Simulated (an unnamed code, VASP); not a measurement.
## AlAs: VASP beside the unnamed code

Aim: how closely do two programs agree when they are given the same cell, functional and k mesh? The cell is a member of a volume series, scaled by 1.02 from a relaxed one, so a pressure remains.

Method: plane waves, with VASP 6.6.1 beside it; single point at PBEsol, in the unnamed code.

## 1. The starting structure

It takes space group F-43m (No. 216, cubic). The conventional cell has a = 5.719 Å, b = 5.719 Å, c = 5.719 Å, α = 90.00°, β = 90.00°, γ = 90.00°. Nearest to Al lie 4 As at 2.48 Å. Nearest to As lie 4 Al at 2.48 Å. Farther neighbours are not listed.

Structure file:

```cif
data_structure
_symmetry_space_group_name_H-M 'F-43m'
_symmetry_Int_Tables_number 216
_cell_length_a 5.7190
_cell_length_b 5.7190
_cell_length_c 5.7190
_cell_angle_alpha 90.000
_cell_angle_beta 90.000
_cell_angle_gamma 90.000
_cell_volume 187.05
loop_
_atom_site_label
_atom_site_type_symbol
_atom_site_symmetry_multiplicity
_atom_site_Wyckoff_symbol
_atom_site_fract_x
_atom_site_fract_y
_atom_site_fract_z
_atom_site_occupancy
Al1 Al 4 a 0.00000 0.00000 0.00000 1
As1 As 4 d 0.25000 0.25000 0.75000 1
```

## 2. The unnamed code: single point, PBEsol, volume scaled by 1.02

The unnamed code runs on its default PAW (the set named soft_2) files.

With cell and atoms fixed, the geometry can't cause a difference; cores, projectors, grids and the points listed under the comparison can.

input.yaml

```yaml
crystal:
  lattice:
    - [0.0, 2.85947984, 2.85947984]
    - [2.85947984, 0.0, 2.85947984]
    - [2.85947984, 2.85947984, 0.0]
  atoms:
    - { symbol: Al, position: [0.0, 0.0, 0.0] }
    - { symbol: As, position: [0.25, 0.25, 0.25] }
hamiltonian:
  xc: pbesol
  pseudopotentials: { kind: paw }
kpoints:
  mp_grid: { grid: [10, 10, 10] }
scf:
  occupations: { method: gaussian, width: 0.05 }
  n_extra_bands: 4
output:
  forces: true
  stress: true
  eigenvalues: true
  write_density: true
  write_potential: true
  elf: true
  volumetric_format: npy
```

Started as:

```bash
> dft run input.yaml --threads 2 --pin off --max-ram 4608MiB --backend cpu --events-out ev --progress --plain --runs-dir out
```

Numbers of over 12 decimals in the logs are rounded to 6 here.

The program printed:

```text
scf.n_extra_bands = 4 over 9 filled bands (N_el = 18.0): the run solves 13 bands
Engine: dft, aarch64-unknown-linux-gnu
Pseudopotentials: kind: paw
Pseudopotential: Al, paw, valence charge 3, recommended cutoff 420 eV (normal), Al.paw
Pseudopotential: As, paw, valence charge 15, recommended cutoff 420 eV (normal), As.paw
Functional definition: PBEsol
  exchange = pbesol_x
  correlation = pbesol_c
Crystal: 2 atoms, lattice volume = 46.762 Å³
Basis set: ecut = 420 eV, 941 PW (Γ), exchange–correlation on 60×60×60 points (8 copies of the dense FFT grid, shifted against one another)
Bands: 13, of which v1, the nominal top of the filled ones, is band 9 counted from 1 (8 counted from 0)
Symmetry: 24 space group operations
Space group: F-43m (ITA 216), of the structure as read, at distance tolerance 3.6e-5 Å
k-points: 47 of 1000 (time reversal used)
Non-local potential: Al, projectors of the file, l = 0: 2, l = 1: 2, l = 2: 1
Non-local potential: As, projectors of the file, l = 0: 2, l = 1: 2, l = 2: 3, l = 3: 1
PAW form: soft (Blöchl's): semilocal exchange-correlation on the pseudo side does not see the compensation charge
PAW frozen core: Al, regenerated for the run's functional, and the local potential with it (the file was generated under x = pbe(κ = 0.804, μ = 0.219515), c = pbe(β = 0.066725))
PAW frozen core: As, regenerated for the run's functional, and the local potential with it (the file was generated under x = pbe(κ = 0.804, μ = 0.219515), c = pbe(β = 0.066725))
PAW one-centre angular grid: Al, 110 points (default); XC on 64 Gauss nodes
PAW one-centre angular grid: As, 590 points (default); XC on 64 Gauss nodes
Initial density: superposition of atomic densities (neutral atoms: chi_scale 0, normalization atom), corrected by the library's trained network
Initial wavefunctions: pseudopotential atomic-orbital guess
Functional: x = pbesol(κ = 0.804, μ = 0.123457), c = pbesol(β = 0.046)
SCF iter   1: F=—  HF=-5338.440119 eV  |F-HF|=—  |Δ(HF+E_count)|=         —  Δρ=2.85e-3  dr2=6.83e-3  ethr=1.77e-3  ⟨swp⟩=5.7  Hψ=3724  notcnv=0
preconditioner: auto → none  [insulator: Δε(μ)=1.341 eV  Ē_g=9.693 eV  σ=0.050 eV  W_gap=1.00  n_scr=14 (ndim 8)  ℏωp=15.4 eV  f_vac=0.008  D(μ)=0.00/eV (n_scr^D=0)  ε∞_Penn≈3.5]
SCF iter   2: F=—  HF=-5338.438111 eV  |F-HF|=—  |Δ(HF+E_count)|=   2.01e-3  Δρ=1.15e-3  dr2=6.45e-4  ethr=3.80e-5  ⟨swp⟩=2.6  Hψ=1334  notcnv=0
SCF iter   3: F=—  HF=-5338.438101 eV  |F-HF|=—  |Δ(HF+E_count)|=   1.08e-5  Δρ=3.65e-4  dr2=6.38e-5  ethr=3.58e-6  ⟨swp⟩=2.0  Hψ=799  notcnv=0
SCF iter   4: F=—  HF=-5338.438117 eV  |F-HF|=—  |Δ(HF+E_count)|=   1.62e-5  Δρ=8.76e-5  dr2=2.03e-6  ethr=3.55e-7  ⟨swp⟩=2.5  Hψ=920  notcnv=0
SCF iter   5: F=—  HF=-5338.438118 eV  |F-HF|=—  |Δ(HF+E_count)|=   9.55e-7  Δρ=1.20e-5  dr2=3.66e-8  ethr=1.13e-8  ⟨swp⟩=2.0  Hψ=1009  notcnv=0
SCF iter   6: F=-5338.438118 eV  HF=-5338.438118 eV  |F-HF|=8.48e-9  |Δ(HF+E_count)|=   1.18e-7  Δρ=3.57e-6  dr2=3.95e-9  ethr=2.03e-10  ⟨swp⟩=7.1  Hψ=3381  notcnv=0
SCF 1 converged in 6 iterations: F = -5338.438118 eV  dr2 = 3.95e-9
  greatest PAW one-centre occupation: 0.999 electrons in one spin orbital (limit 2), on the As atom at site 1 (counted from 0), in its partial waves of l = 2
SCF converged after 6 iterations
Free energy (F): -5338.438118 eV
Harris-Foulkes:  -5338.438118 eV  (|F-HF|=8.48e-9)
Internal energy: -5338.438118 eV  (E = F + TS)
E sigma→0 (E₀):  -5338.438118 eV
Fermi energy:    6.632738 eV
--- Per-component energies (eV) ---
  E_band       = -273.911967
  E_kinetic    = 125.849356
  E_local      = -2139.582921  (includes V_loc(G=0)·N_el)
  E_nonlocal   = -657.726973
  E_hartree    = 1139.390294
  E_xc         = -117.606792
  E_vxc        = -107.852894  (∫ρ·V_xc dr)
  E_paw        = -2248.220990  (= ΣΔE_a)
  E_vpaw       = 226.618060  (= ΣTr[D̂ρ^β])
  E_aug_tail   = 0.000006  (compensation charges beyond the density's cutoff)
  E_ewald      = -1441.525666
  E_core_change = 0.985568  (= ΣΔE_core)
  E_smearing   = -0.000000  (= −TS)
  E_closure    = 0.000000  (closes the sum)
  Σ components = -5338.438118   (vs F -5338.438118, Δ=0.00e0)
--- Forces (eV/Å), atoms counted from 1 ---
  atom   1  Al     0.00000000    -0.00000000    -0.00000000
  atom   2  As    -0.00000000     0.00000000    -0.00000000
  max |Σ_I F_I| component: 1.73e-16 eV/Å
--- Stress (GPa, compression-positive) ---
       -1.600974       0.000000      -0.000000
       -0.000000      -1.600974       0.000000
       -0.000000       0.000000      -1.600974
  P = ⅓ Tr σ = -1.6010 GPa (-16.010 kbar)
--- Band table (eV; the first three rows and the last of 47) ---
  k-point 0: bands = [... 5 lower, -5.7770, 5.9417, 5.9417, 5.9417, 7.6681, 10.1636, 10.1636, 10.1636]
  k-point 1: bands = [... 5 lower, -5.6824, 4.8877, 5.8376, 5.8376, 8.3571, 10.3295, 10.3497, 10.3497]
  k-point 2: bands = [... 5 lower, -5.4116, 3.3283, 5.6024, 5.6024, 8.5021, 10.6894, 10.6894, 11.4014]
  k-point 46: bands = [... 5 lower, -3.8815, 0.9044, 2.9414, 3.2434, 9.5925, 10.5737, 12.1466, 12.8064]
```

The job ended after 3.4 s (2 threads of Arm Neoverse N1, shared host; peak memory 0.33 GiB).

The run ends at a pressure of -1.60 GPa.

## 3. VASP: single point, PBEsol, volume scaled by 1.02

The same cell, functional, mesh and smearing now go to VASP, with its own data sets and cutoff.

Lines of VASP's logs that name or quote its potential files are left out.

The input asks for a relaxation, which ended at its first step since no free force or stress exceeded the threshold; so it serves as a single point.

INCAR

```
SYSTEM = AlAs
PREC = Accurate
ENCUT = 400
EDIFF = 1E-08
NELM = 100
ISMEAR = 0
SIGMA = 0.05
LREAL = .FALSE.
ALGO = Normal
GGA = PS
NBANDS = 10
LORBIT = 11
LWAVE = .FALSE.
LCHARG = .FALSE.
KPAR = 12
IBRION = 2
NSW = 30
ISIF = 4
EDIFFG = -0.002
```

POSCAR

```
AlAs
1.0
    0.0000000000      2.8594798388      2.8594798388
    2.8594798388      0.0000000000      2.8594798388
    2.8594798388      2.8594798388      0.0000000000
Al As
1 1
Direct
    0.0000000000      0.0000000000      0.0000000000
    0.2500000000      0.2500000000      0.2500000000
```

KPOINTS

```
Automatic mesh
0
Gamma
10 10 10
0 0 0
```

The projector-augmented-wave data sets are Al and As (PBE family, release 64).

Started as:

```bash
> mpirun -np 12 vasp_std
```

The program printed:

```text
[banner, memory and clock lines left out]
running   12 mpi-ranks, on    1 nodes
 distrk:  each k-point on    1 cores,   12 groups
 distr:  one band on    1 cores,    1 groups

 POSCAR found type information on POSCAR AlAs
 POSCAR found :  2 types and       2 ions
|                                                                             |
|           W    W    AA    RRRRR   N    N  II  N    N   GGGG   !!!           |
|           W    W   A  A   R    R  NN   N  II  NN   N  G    G  !!!           |
|           W    W  A    A  R    R  N N  N  II  N N  N  G       !!!           |
|           W WW W  AAAAAA  RRRRR   N  N N  II  N  N N  G  GGG   !            |
|           WW  WW  A    A  R   R   N   NN  II  N   NN  G    G                |
|           W    W  A    A  R    R  N    N  II  N    N   GGGG   !!!           |
|                                                                             |
|     For optimal performance we recommend to set                             |
|       NCORE = 2 up to number-of-cores-per-socket                            |
|     NCORE specifies how many cores store one orbital (NPAR=cpu/NCORE).      |
|     This setting can greatly improve the performance of VASP for DFT.       |
|     The default, NCORE=1 might be grossly inefficient on modern             |
|     multi-core architectures or massively parallel machines. Do your        |
|     Unfortunately you need to use the default for GW and RPA                |
|     calculations (for HF NCORE is supported but not extensively tested      |
|     yet).                                                                   |
|                                                                             |

|                                                                             |
|               ----> ADVICE to this user running VASP <----                  |
|                                                                             |
|     You enforced a specific xc type in the INCAR file but a different       |
|     [... a line on the potential file left out ...]
|     I HOPE YOU KNOW WHAT YOU ARE DOING!                                     |
|                                                                             |

 LDA part: xc-table for (Slater+PW92), standard interpolation
 POSCAR, INCAR and KPOINTS ok, starting setup
 FFT: planning ... GRIDC
 FFT: planning ... GRID_SOFT
 FFT: planning ... GRID
 WAVECAR not read
 entering main loop
       N       E                     dE             d eps       ncg     rms          rms(c)
DAV:   1     0.103795733058E+02    0.10380E+02   -0.26077E+03   956   0.478E+02
DAV:   2    -0.960037922653E+01   -0.19980E+02   -0.19219E+02  1284   0.814E+01
DAV:   3    -0.103160267730E+02   -0.71565E+00   -0.71470E+00  1146   0.162E+01
DAV:   4    -0.103212437203E+02   -0.52169E-02   -0.52167E-02  1114   0.166E+00
DAV:   5    -0.103213423184E+02   -0.98598E-04   -0.98598E-04  1146   0.216E-01    0.318E+00
DAV:   6    -0.101065180491E+02    0.21482E+00   -0.37152E-01   994   0.232E+00    0.181E+00
DAV:   7    -0.100626614778E+02    0.43857E-01   -0.17052E-01  1134   0.168E+00    0.647E-01
DAV:   8    -0.100608472271E+02    0.18143E-02   -0.11039E-02  1004   0.512E-01    0.960E-02
DAV:   9    -0.100608596987E+02   -0.12472E-04   -0.52481E-04  1046   0.129E-01    0.483E-02
DAV:  10    -0.100609129321E+02   -0.53233E-04   -0.65843E-05  1058   0.477E-02    0.543E-03
DAV:  11    -0.100609144276E+02   -0.14955E-05   -0.46954E-06  1146   0.109E-02    0.495E-03
DAV:  12    -0.100609144096E+02    0.18005E-07   -0.15568E-06  1040   0.563E-03    0.294E-03
DAV:  13    -0.100609144146E+02   -0.50679E-08   -0.14852E-07  1024   0.183E-03    0.109E-03
DAV:  14    -0.100609144233E+02   -0.87029E-08   -0.34914E-08  1014   0.838E-04
   1 F= -.10060914E+02 E0= -.10060914E+02  d E =-.100609E+02
 curvature:   0.00 expect dE= 0.000E+00 dE for cont linesearch  0.000E+00
 trial: gam= 0.00000 g(F)=  0.224E-46 g(S)=  0.650E-34 ort = 0.000E+00 (trialstep = 0.100E+01)
 search vector abs. value=  0.100E-09
 reached required accuracy - stopping structural energy minimisation
```

From OUTCAR (step 3):

```text
ion  position               nearest neighbor table
   1  0.000  0.000  0.000-   2 2.48   2 2.48   2 2.48   2 2.48
   2  0.250  0.250  0.250-   1 2.48   1 2.48   1 2.48   1 2.48

  LATTYP: Found a face centered cubic cell.
 ALAT       =     5.7189596776

 Subroutine GETGRP returns: Found 24 space group operations
 (whereof 24 operations were pure point group operations)

The static configuration has the point symmetry T_d .

 Found     47 irreducible k-points:

   k-points           NKPTS =     47   k-points in BZ     NKDIM =     47   number of bands    NBANDS=     10

   dimension x,y,z NGX =    28 NGY =   28 NGZ =   28
   dimension x,y,z NGXF=    56 NGYF=   56 NGZF=   56

   ENCUT  =  400.0 eV  29.40 Ry    5.42 a.u.   6.59  6.59  6.59*2*pi/ulx,y,z

   NELECT =       8.0000    total number of electrons

 k-points in reciprocal lattice and weights: Automatic mesh
   0.00000000  0.00000000  0.00000000       0.001
   0.10000000  0.00000000  0.00000000       0.008
   0.20000000  0.00000000  0.00000000       0.008
   0.30000000  0.00000000  0.00000000       0.008
   0.40000000  0.00000000  0.00000000       0.008
   0.50000000  0.00000000  0.00000000       0.004
   0.10000000  0.10000000  0.00000000       0.006
   0.20000000  0.10000000  0.00000000       0.024
   0.30000000  0.10000000  0.00000000       0.024
[...]
-0.30000000  0.40000000  0.20000000       0.024
  -0.30000000  0.50000000  0.20000000       0.012

 average (electrostatic) potential at core
       1 -76.2469       2 -49.6870

 E-fermi :   3.7863

 k-point     1 :       0.0000    0.0000    0.0000
  band No.  band energies     occupation
      1      -8.1735      2.00000
      2       3.5450      2.00000
      3       3.5450      2.00000
      4       3.5450      2.00000
      5       5.2871      0.00000
      6       7.7558      0.00000
      7       7.7558      0.00000
      8       7.7558      0.00000
      9      12.0897      0.00000
    ...

 k-point     2 :       0.1000    0.0000    0.0000
  band No.  band energies     occupation
      1      -8.0786      2.00000
      2       2.4912      2.00000
      3       3.4404      2.00000
      4       3.4404      2.00000
      5       5.9716      0.00000
      6       7.9251      0.00000
      7       7.9423      0.00000
      8       7.9423      0.00000
      9      12.0121      0.00000
    ...

 k-point     3 :       0.2000    0.0000    0.0000
  band No.  band energies     occupation
      1      -7.8070      2.00000
      2       0.9285      2.00000
      3       3.2041      2.00000
      4       3.2041      2.00000
      5       6.1080      0.00000
      6       8.2827      0.00000
      7       8.2827      0.00000
      8       9.0064      0.00000
      9      11.6320      0.00000
    ...

  Total       -0.3995293     -0.3995293     -0.3995293     -0.0000000      0.0000000     -0.0000000
  in kB      -13.6888850    -13.6888850    -13.6888850     -0.0000000      0.0000000     -0.0000000
  external PRESSURE =     -13.6888850 kB  Pullay stress =       0.0000000 kB

  energy-cutoff  :      400.00
  volume of cell :       46.76
      direct lattice vectors                 reciprocal lattice vectors
     0.000000000  2.859479839  2.859479839    -0.174856977  0.174856977  0.174856977
     2.859479839  0.000000000  2.859479839     0.174856977 -0.174856977  0.174856977
     2.859479839  2.859479839  0.000000000     0.174856977  0.174856977 -0.174856977

 POSITION                                       TOTAL-FORCE (eV/Angst)
 -----------------------------------------------------------------------------------
      0.00000      0.00000      0.00000        -0.000000     -0.000000     -0.000000
      1.42974      1.42974      1.42974         0.000000      0.000000      0.000000
 -----------------------------------------------------------------------------------
    total drift:                                0.000000      0.000000      0.000000

  FREE ENERGIE OF THE ION-ELECTRON SYSTEM (eV)
  ---------------------------------------------------
  free  energy   TOTEN  =       -10.0609144233 eV

  energy  without entropy=      -10.0609144233  energy(sigma->0) =      -10.06091442

 reached required accuracy - stopping structural energy minimisation

 total charge
# of ion       s       p       d       tot
------------------------------------------
    1        0.402   0.357   0.000   0.759
    2        1.199   1.658   0.023   2.880
--------------------------------------------------
tot          1.601   2.015   0.023   3.639

[... 3 further parts left out ...]
```

The run keeps the 24 symmetry operations of its start, so it cannot find a distortion of lower symmetry.

## 4. Side by side

Known differences besides the potentials themselves: the data sets hold 18 valence electrons in the unnamed code (default PAW (the set named soft_2) files) and 8 in VASP; the cutoff is 420 eV in the unnamed code and 400 eV in VASP; the unnamed code makes its cores anew for this functional, VASP keeps those of its PBE data sets; VASP leaves aspherical gradient terms in its spheres out (LASPH is not set), the unnamed code keeps them. Total energies have different zeros and are not compared.

Compared:

```
              quantity  unnamed  VASP  difference
        pressure (GPa)   -1.60  -1.37       -0.23
gap on the k mesh (eV)   1.382  1.371      +0.011
```

A gap on the mesh is an upper bound, since the band edges may lie between its points.

## 5. The unnamed code: single point, PBEsol, volume scaled by 0.98

With cell and atoms fixed, the geometry can't cause a difference; cores, projectors, grids and the points listed under the comparison can. The cell compared in this pair holds 44.93 Å³, against 46.76 Å³ for the pair before.

The cell is a member of a volume series, scaled by 0.98 from a relaxed one, so a pressure remains.

input.yaml, the sections that differ from step 2:

```yaml
crystal:
  lattice:
    - [0.0, 2.82160147, 2.82160147]
    - [2.82160147, 0.0, 2.82160147]
    - [2.82160147, 2.82160147, 0.0]
  atoms:
    - { symbol: Al, position: [0.0, 0.0, 0.0] }
    - { symbol: As, position: [0.25, 0.25, 0.25] }
output:
  forces: true
  stress: true
  eigenvalues: true
# hamiltonian, kpoints, scf: as in step 2
```

Started as:

```bash
> dft run input.yaml --threads 2 --pin off --max-ram 4608MiB --backend cpu --events-out ev --progress --plain --runs-dir out
```

The program printed:

```text
[...]
Crystal: 2 atoms, lattice volume = 44.928 Å³
Basis set: ecut = 420 eV, 893 PW (Γ), exchange–correlation on 54×54×54 points (8 copies of the dense FFT grid, shifted against one another)
Bands: 13, of which v1, the nominal top of the filled ones, is band 9 counted from 1 (8 counted from 0)
Symmetry: 24 space group operations
[...]
k-points: 47 of 1000 (time reversal used)
[...]
--- Band table (eV; the first three rows and the last of 47) ---
  k-point 0: bands = [... 5 lower, -5.5658, 6.3745, 6.3745, 6.3745, 8.4099, 10.6656, 10.6656, 10.6656]
  k-point 1: bands = [... 5 lower, -5.4661, 5.3281, 6.2661, 6.2661, 9.0546, 10.8590, 10.8590, 10.8635]
  k-point 2: bands = [... 5 lower, -5.1801, 3.7204, 6.0222, 6.0222, 9.1222, 11.2051, 11.2051, 12.0426]
  k-point 46: bands = [... 5 lower, -3.5369, 1.2260, 3.2301, 3.5470, 10.0398, 11.1122, 12.7308, 13.3937]
[key lines of the parts left out:]
SCF converged after 6 iterations
Free energy (F): -5338.440708 eV
Fermi energy:    7.032219 eV
P = ⅓ Tr σ = 1.2492 GPa (12.492 kbar)
```

The job ended after 2.3 s (2 threads; peak memory 0.32 GiB; 4.1 s of CPU time).

The run ends at a pressure of 1.25 GPa.

(Part 1 of 2 ends here.)

[Lines on the potential files, build, host, timing and source positions are cut from VASP's logs without a mark.]

[Logs are printed without paths, hosts, clocks, repeated set-up lines and the standing remarks that a program may print on its own settings, such as how far it seeks lower states.]

[Hosts, paths, dates, database ids (printed as entryN), source tags and the programs' standing remarks are cut or masked in the printed files.]
